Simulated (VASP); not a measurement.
## TmIn3: single point with PBEsol

The system is TmIn3.

```xyz
4
Lattice="4.4561 0.0000 0.0000 0.0000 4.4561 0.0000 0.0000 0.0000 4.4561" Properties=species:S:1:pos:R:3 pbc="T T T"
Tm    0.0000    0.0000    0.0000
In    2.2281    2.2281    0.0000
In    2.2281    0.0000    2.2281
In    0.0000    2.2281    2.2281
```

```yaml
Program: VASP 6.6.1
Task: single point
Functional: PBEsol
Potentials_or_basis: VASP PAW PBE potentials, release 64 (Tm, In_d)
Cutoff: 520 eV
k_mesh: 6 × 6 × 6
Occupations: fermi-dirac, width 0.05 eV
Spin: collinear spin, ferromagnetic start
Starting_moments: "[2.0, 0.0, 0.0, 0.0] μB"
Dipole_correction: no
Further_INCAR_settings: ALGO = Normal; EDIFF = 1e-06; NBANDS = 43
```

```json
{
  "Pressure": "4.3 GPa",
  "Net moment": "1.18 μB per cell",
  "Site moments": "Tm +1.24; In -0.01 μB",
  "Valence electrons inside the program's atomic spheres": "Tm 21.14; In 11.51"
}
```

Levels at points of the mesh, in eV from the Fermi level:
Spin up:
| k point | band 30 | band 31 | band 32 | band 33 | band 34 | band 35 |
| --- | --- | --- | --- | --- | --- | --- |
| (0.00, 0.00, 0.00) | -0.93 | -0.93 | -0.93 | 2.90 | 3.35 | 3.35 |
| (0.50, 0.00, 0.00) | -1.04 | -0.62 | -0.35 | 1.94 | 1.94 | 2.38 |
| (0.50, 0.50, 0.00) | -1.00 | 0.12 | 0.12 | 1.64 | 2.22 | 3.33 |
| (0.50, 0.50, 0.50) | -1.14 | -1.02 | -1.02 | -1.02 | 1.97 | 4.66 |
Spin down:
```csv
k point,band 27,band 28,band 29,band 30,band 31,band 32,band 33,band 34,band 35,band 36
"(0.00, 0.00, 0.00)",-0.37,-0.37,-0.01,0.04,0.04,0.04,2.92,3.43,3.43,3.43
"(0.50, 0.00, 0.00)",-0.35,-0.12,-0.09,-0.09,-0.01,0.11,1.98,1.98,2.40,2.85
"(0.50, 0.50, 0.00)",-0.11,-0.11,-0.07,-0.06,0.13,0.13,1.65,2.26,3.38,3.44
"(0.50, 0.50, 0.50)",-0.30,-0.30,-0.30,-0.08,-0.08,-0.08,0.04,2.01,4.74,4.74
```

Run time: 2.6 min on 1 thread of Intel(R) Xeon(R) Platinum 8559C (Emerald Rapids), on a shared host, peak memory 0.32 GiB.

Caveat: the magnetic or orbital state may not be the lowest; the cell stands under pressure; the PAW data sets were made with another functional, which shifts forces and pressure a little; spin-orbit coupling is left out, which moves the levels of the heavy elements; semilocal functionals describe open f shells poorly, which spoils levels, moments and volumes. The state reached can hang on the start; a lower one may exist.
